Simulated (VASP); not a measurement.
# TmGa3 (Pm-3m) in VASP: notebook

One crystal, TmGa3, is run at these levels: PBE; tasks: single point.

Everything below comes from runs of VASP 6.6.1. Logs are shortened: lines on timing, memory, paths and dates and some standing lists are left out, and cuts for length are marked.

### Step 1. The structure

It takes space group Pm-3m (No. 221, cubic). Conventional cell: a = 4.188 Å, b = 4.188 Å, c = 4.188 Å, α = 90.00°, β = 90.00°, γ = 90.00°. Tm (site symmetry m-3m) is surrounded by 12 Ga at 2.96 Å. Around Ga (site symmetry 4/mmm) lie 4 Tm at 2.96 Å and 8 Ga at 2.96 Å.

### Step 2. Single point, PBE, collinear spin, ferromagnetic start

The input, INCAR:

```
  ALGO = Normal
  EDIFF = 1E-6
  ENCUT = 520
  GGA = PE
  ISIF = 2
  ISMEAR = 0
  ISPIN = 2
  LASPH = T
  LCHARG = F
  LMAXMIX = 6
  LORBIT = 11
  LREAL = F
  LWAVE = F
  MAGMOM = 2 0 0 0
  NELM = 100
  PREC = Accurate
  SIGMA = 0.015
```

The input, KPOINTS:

```
k-points
0
Gamma
  7 7 7
```

The input, POSCAR:

```
TmGa3
1.0
    4.1880000000      0.0000000000      0.0000000000
    0.0000000000      4.1880000000      0.0000000000
    0.0000000000      0.0000000000      4.1880000000
Tm Ga
1 3
Direct
    0.0000000000      0.0000000000      0.0000000000
    0.5000000000      0.5000000000      0.0000000000
    0.5000000000      0.0000000000      0.5000000000
    0.0000000000      0.5000000000      0.5000000000
```

Potentials or basis: VASP PAW PBE potentials, release 64 (Tm, Ga_d).

The run is started by

```console
$ cat potpaw_PBE.64/Tm/POTCAR potpaw_PBE.64/Ga_d/POTCAR > POTCAR
$ mpirun -np 1 vasp_std > vasp.out
```

OUTCAR:

```text
EDIFF = 1E-6
   ENCUT = 520
   GGA = PE
   ISIF = 2
   ISMEAR = 0
   ISPIN = 2
   LASPH = T
   LORBIT = 11
   LREAL = F
   NELM = 100
   PREC = Accurate

 ion  position               nearest neighbor table
   1  0.000  0.000  0.000-   2 2.96   3 2.96   4 2.96   3 2.96   4 2.96   2 2.96   4 2.96   4 2.96
                             2 2.96   3 2.96   3 2.96   2 2.96
   2  0.500  0.500  0.000-   1 2.96   1 2.96   1 2.96   1 2.96
   3  0.500  0.000  0.500-   1 2.96   1 2.96   1 2.96   1 2.96
   4  0.000  0.500  0.500-   1 2.96   1 2.96   1 2.96   1 2.96

  LATTYP: Found a simple cubic cell.
 ALAT       =     4.1880000000

  Lattice vectors:

 A1 = (   4.1880000000,   0.0000000000,   0.0000000000)
 A2 = (   0.0000000000,   4.1880000000,   0.0000000000)
 A3 = (   0.0000000000,   0.0000000000,   4.1880000000)

Analysis of symmetry for initial positions (statically):
=====================================================================
 Subroutine PRICEL returns:
 Original cell was already a primitive cell.

 Routine SETGRP: Setting up the symmetry group for a
 simple cubic supercell.

 Subroutine GETGRP returns: Found 48 space group operations
 (whereof 48 operations were pure point group operations)
 out of a pool of 48 trial point group operations.

The static configuration has the point symmetry O_h .

Analysis of symmetry for dynamics (positions and initial velocities):
=====================================================================
 Subroutine PRICEL returns:
 Original cell was already a primitive cell.

 Routine SETGRP: Setting up the symmetry group for a
 simple cubic supercell.

 Subroutine GETGRP returns: Found 48 space group operations
 (whereof 48 operations were pure point group operations)
 out of a pool of 48 trial point group operations.

The dynamic configuration has the point symmetry O_h .

Analysis of structural, dynamic, and magnetic symmetry:
=====================================================================
 Subroutine PRICEL returns:
 Original cell was already a primitive cell.

 Routine SETGRP: Setting up the symmetry group for a
 simple cubic supercell.

 Subroutine GETGRP returns: Found 48 space group operations
 (whereof 48 operations were pure point group operations)
 out of a pool of 48 trial point group operations.

[... 124 lines left out ...]
   GGA     = PE    functional components
   LHFCALC =     F    Hartree Fock is set to
   AEXX    =    0.0000 exact exchange contribution
   IVDW    =     0    specifies the selected vdW correction
   LEPSILON=     F    determine dielectric tensor
   LRPA    =     F    only Hartree local field effects (RPA)
 spin polarized calculation
 Gauss-broadening in eV      SIGMA  =   0.01
  energy-cutoff  :      520.00
  volume of cell :       73.45
 maximum number of plane-waves:      1991
 NGX is ok and might be reduce to    32
   NGX = 15   NGY = 15   NGZ = 15

 number of electron      61.9999978 magnetization       1.1744234

 Free energy of the ion-electron system (eV)
  ---------------------------------------------------
  ext. energy  EPLUGINS =         0.00000000
  ---------------------------------------------------
  free energy    TOTEN  =       -14.52587745 eV

  energy without entropy =      -14.52488266  energy(sigma->0) =      -14.52538005

 E-fermi :   5.3419     XC(G=0): -11.6213

 val. band max:        5.3249263335   @ k =   0.4286   0.4286   0.1429
 cond. band min:       5.3443253786   @ k =   0.4286   0.2857   0.1429
 fundamental gap:      0.0193990451
 Fermi energy:         5.3418714771

 spin component 1

 k-point     1 :       0.0000    0.0000    0.0000
  band No.  band energies     occupation
      1     -44.7117      1.00000
      2     -17.9314      1.00000
      3     -17.9314      1.00000
      4     -17.9314      1.00000
      5      -9.5717      1.00000
      6      -9.5608      1.00000
[... 809 lines left out ...]
     37      11.9554      0.00000
     38      11.9555      0.00000
 Fermi energy:         5.3418714771

 spin component 2

 k-point     1 :       0.0000    0.0000    0.0000
  band No.  band energies     occupation
      1     -44.1514      1.00000
      2     -17.5537      1.00000
      3     -17.5537      1.00000
      4     -17.5537      1.00000
      5      -9.5755      1.00000
      6      -9.5656      1.00000
[... 809 lines left out ...]
     37      12.0986      0.00000
     38      12.0986      0.00000

------------------------ aborting loop because EDIFF is reached ----------------------------------------

  FORCE on cell =-STRESS in cart. coord.  units (eV):
  Direction    XX          YY          ZZ          XY          YZ          ZX
  --------------------------------------------------------------------------------------
  -------------------------------------------------------------------------------------
  Total        1.4157629      1.4157629      1.4157629     -0.0000000      0.0000000      0.0000000
  in kB       30.8802698     30.8802698     30.8802698     -0.0000000      0.0000000      0.0000000
  external PRESSURE =      30.8802698 kB  Pullay stress =       0.0000000 kB

 VOLUME and BASIS-vectors are now :
 -----------------------------------------------------------------------------
  energy-cutoff  :      520.00
  volume of cell :       73.45
      direct lattice vectors                 reciprocal lattice vectors
     4.188000000  0.000000000  0.000000000     0.238777459  0.000000000  0.000000000
     0.000000000  4.188000000  0.000000000     0.000000000  0.238777459  0.000000000
     0.000000000  0.000000000  4.188000000     0.000000000  0.000000000  0.238777459

 POSITION                                       TOTAL-FORCE (eV/Angst)
 -----------------------------------------------------------------------------------
      0.00000      0.00000      0.00000         0.000000      0.000000      0.000000
      2.09400      2.09400      0.00000         0.000000      0.000000      0.000000
      2.09400      0.00000      2.09400         0.000000      0.000000      0.000000
      0.00000      2.09400      2.09400         0.000000      0.000000      0.000000
 -----------------------------------------------------------------------------------
    total drift:                                0.000000     -0.000000     -0.000000

  FREE ENERGIE OF THE ION-ELECTRON SYSTEM (eV)
  ---------------------------------------------------
  free  energy   TOTEN  =       -14.5258774490 eV

  energy  without entropy=      -14.5248826592  energy(sigma->0) =      -14.52538005

 total charge

# of ion       s       p       d       f       tot
--------------------------------------------------
    1        2.123   6.009   0.634  12.415  21.182
    2        0.958   0.702   9.955   0.000  11.614
    3        0.958   0.702   9.955   0.000  11.614
    4        0.958   0.702   9.955   0.000  11.614
--------------------------------------------------
tot          4.997   8.115  30.498  12.415  56.025

 magnetization (x)

# of ion       s       p       d       f       tot
--------------------------------------------------
    1        0.001  -0.017  -0.001   1.281   1.263
    2       -0.005  -0.010  -0.002   0.000  -0.017
    3       -0.005  -0.010  -0.002   0.000  -0.017
    4       -0.005  -0.010  -0.002   0.000  -0.017
--------------------------------------------------
tot         -0.014  -0.049  -0.007   1.281   1.211
```

It took 2.6 min on 1 thread of Intel Xeon 6975P-C (Granite Rapids), shared host; peak memory 0.27 GiB.

What came out:

```yaml
Free_energy: -14.5259 eV
Pressure: 3.1 GPa
Band_gap_on_the_k_mesh: none (metal or under the smearing width)
Net_moment: 1.17 μB per cell
Site_moments: Tm +1.26; Ga -0.02 μB
Valence_electrons_inside_the_program's_atomic_spheres: Tm 21.18; Ga 11.61
```

Levels at points of the mesh, in eV from the Fermi level:
Spin up:
```tsv
k point	band 27	band 28	band 29	band 30	band 31	band 32	band 33	band 34	band 35	band 36
(0.00, 0.00, 0.00)	-1.24	-1.24	-1.24	-0.80	-0.80	-0.80	3.30	3.52	3.52	3.52
```
Spin down:
| k point | band 28 | band 29 | band 30 | band 31 | band 32 | band 33 |
| --- | --- | --- | --- | --- | --- | --- |
| (0.00, 0.00, 0.00) | -0.64 | 0.08 | 0.08 | 0.08 | 0.12 | 3.32 |

Caveat: the magnetic or orbital state may not be the lowest; spin-orbit coupling is left out, which moves the levels of the heavy elements; without U or exact exchange the f levels are misplaced, which can shift volumes.

### Step 3. Single point, PBE, collinear spin, ferromagnetic start

The input, INCAR:

```
SYSTEM = TmGa3
PREC = Accurate ; ENCUT = 520
EDIFF = 1E-7 ; ISMEAR = -1
SIGMA = 0.05 ; LREAL = .FALSE.
LASPH = .TRUE. ; NELM = 150
ALGO = Normal ; ISIF = 2
LWAVE = .FALSE. ; LCHARG = .FALSE.
ISPIN = 2 ; MAGMOM = 3.5 0 0 0
LORBIT = 11 ; LMAXMIX = 6
GGA = PE ; NBANDS = 43
```

The input, KPOINTS:

```
Automatic mesh
0
G
  7 7 7
  0 0 0
```

POSCAR is that of step 2.

Potentials or basis: VASP PAW PBE potentials, release 64 (Tm, Ga_d).

The run is started by

```console
$ cat potpaw_PBE.64/Tm/POTCAR potpaw_PBE.64/Ga_d/POTCAR > POTCAR
$ mpirun -np 1 vasp_std > vasp.out
```

OUTCAR:

```text
SYSTEM = TmGa3
   PREC = Accurate
   ENCUT = 520
   EDIFF = 1E-7
   ISMEAR = -1
   LREAL = .FALSE.
   LASPH = .TRUE.
   NELM = 150
   ISIF = 2
   ISPIN = 2
   LORBIT = 11
   GGA = PE

 ion  position               nearest neighbor table
   1  0.000  0.000  0.000-   2 2.96   3 2.96   4 2.96   3 2.96   4 2.96   2 2.96   4 2.96   4 2.96
                             2 2.96   3 2.96   3 2.96   2 2.96
   2  0.500  0.500  0.000-   1 2.96   1 2.96   1 2.96   1 2.96
   3  0.500  0.000  0.500-   1 2.96   1 2.96   1 2.96   1 2.96
   4  0.000  0.500  0.500-   1 2.96   1 2.96   1 2.96   1 2.96

  LATTYP: Found a simple cubic cell.
 ALAT       =     4.1880000000

  Lattice vectors:

 A1 = (   4.1880000000,   0.0000000000,   0.0000000000)
 A2 = (   0.0000000000,   4.1880000000,   0.0000000000)
 A3 = (   0.0000000000,   0.0000000000,   4.1880000000)

Analysis of symmetry for initial positions (statically):
=====================================================================
 Subroutine PRICEL returns:
 Original cell was already a primitive cell.

 Routine SETGRP: Setting up the symmetry group for a
[... 2039 lines left out ...]
  -------------------------------------------------------------------------------------
  Total        1.3451579      1.3451579      1.3451579     -0.0000000     -0.0000000      0.0000000
  in kB       29.3402523     29.3402523     29.3402523     -0.0000000     -0.0000000      0.0000000
  external PRESSURE =      29.3402523 kB  Pullay stress =       0.0000000 kB

 VOLUME and BASIS-vectors are now :
 -----------------------------------------------------------------------------
  energy-cutoff  :      520.00
  volume of cell :       73.45
      direct lattice vectors                 reciprocal lattice vectors
     4.188000000  0.000000000  0.000000000     0.238777459  0.000000000  0.000000000
     0.000000000  4.188000000  0.000000000     0.000000000  0.238777459  0.000000000
     0.000000000  0.000000000  4.188000000     0.000000000  0.000000000  0.238777459

 POSITION                                       TOTAL-FORCE (eV/Angst)
 -----------------------------------------------------------------------------------
      0.00000      0.00000      0.00000         0.000000      0.000000      0.000000
      2.09400      2.09400      0.00000         0.000000      0.000000      0.000000
      2.09400      0.00000      2.09400         0.000000      0.000000      0.000000
      0.00000      2.09400      2.09400         0.000000      0.000000      0.000000
 -----------------------------------------------------------------------------------
    total drift:                                0.000000     -0.000000     -0.000000

  FREE ENERGIE OF THE ION-ELECTRON SYSTEM (eV)
  ---------------------------------------------------
  free  energy   TOTEN  =       -14.5616917645 eV

  energy  without entropy=      -14.4820013157  energy(sigma->0) =      -14.52184654

 total charge

# of ion       s       p       d       f       tot
--------------------------------------------------
    1        2.124   6.009   0.635  12.415  21.182
    2        0.959   0.701   9.955   0.000  11.615
    3        0.959   0.701   9.955   0.000  11.615
    4        0.959   0.701   9.955   0.000  11.615
--------------------------------------------------
tot          4.999   8.113  30.498  12.415  56.026

 magnetization (x)

# of ion       s       p       d       f       tot
--------------------------------------------------
    1        0.001  -0.017   0.005   1.291   1.281
    2       -0.004  -0.008  -0.002   0.000  -0.014
    3       -0.004  -0.008  -0.002   0.000  -0.014
    4       -0.004  -0.008  -0.002   0.000  -0.014
--------------------------------------------------
tot         -0.011  -0.040   0.000   1.291   1.240
```

stdout:

```text
POSCAR found type information on POSCAR TmGa
 POSCAR found :  2 types and       4 ions
 scaLAPACK will be used
 LDA part: xc-table for (Slater+PW92), standard interpolation
 POSCAR, INCAR and KPOINTS ok, starting setup
 FFT: planning ... GRIDC
 FFT: planning ... GRID_SOFT
 FFT: planning ... GRID
 WAVECAR not read
 entering main loop
```

Wall time 5.2 min (1 thread of Intel Xeon Platinum 8488C (Sapphire Rapids), shared host); peak memory 0.26 GiB.

What came out:

```
Free energy                                           : -14.5617 eV
Pressure                                              : 2.9 GPa
Band gap on the k mesh                                : none (metal or under the smearing width)
Net moment                                            : 1.22 μB per cell
Site moments                                          : Tm +1.28; Ga -0.01 μB
Valence electrons inside the program's atomic spheres : Tm 21.18; Ga 11.62
```

Levels at points of the mesh, in eV from the Fermi level:
Spin up:
```csv
k point,band 27,band 28,band 29,band 30,band 31,band 32,band 33,band 34,band 35,band 36
"(0.00, 0.00, 0.00)",-1.23,-1.23,-1.23,-0.85,-0.85,-0.85,3.31,3.55,3.55,3.55
```
Spin down:
| k point | band 28 | band 29 | band 30 | band 31 | band 32 | band 33 |
| --- | --- | --- | --- | --- | --- | --- |
| (0.00, 0.00, 0.00) | -0.60 | 0.07 | 0.07 | 0.07 | 0.07 | 3.33 |

Caveat: the magnetic or orbital state may not be the lowest; spin-orbit coupling is left out, which moves the levels of the heavy elements; without U or exact exchange the f levels are misplaced, which can shift volumes. The state reached can hang on the start; a lower one may exist.
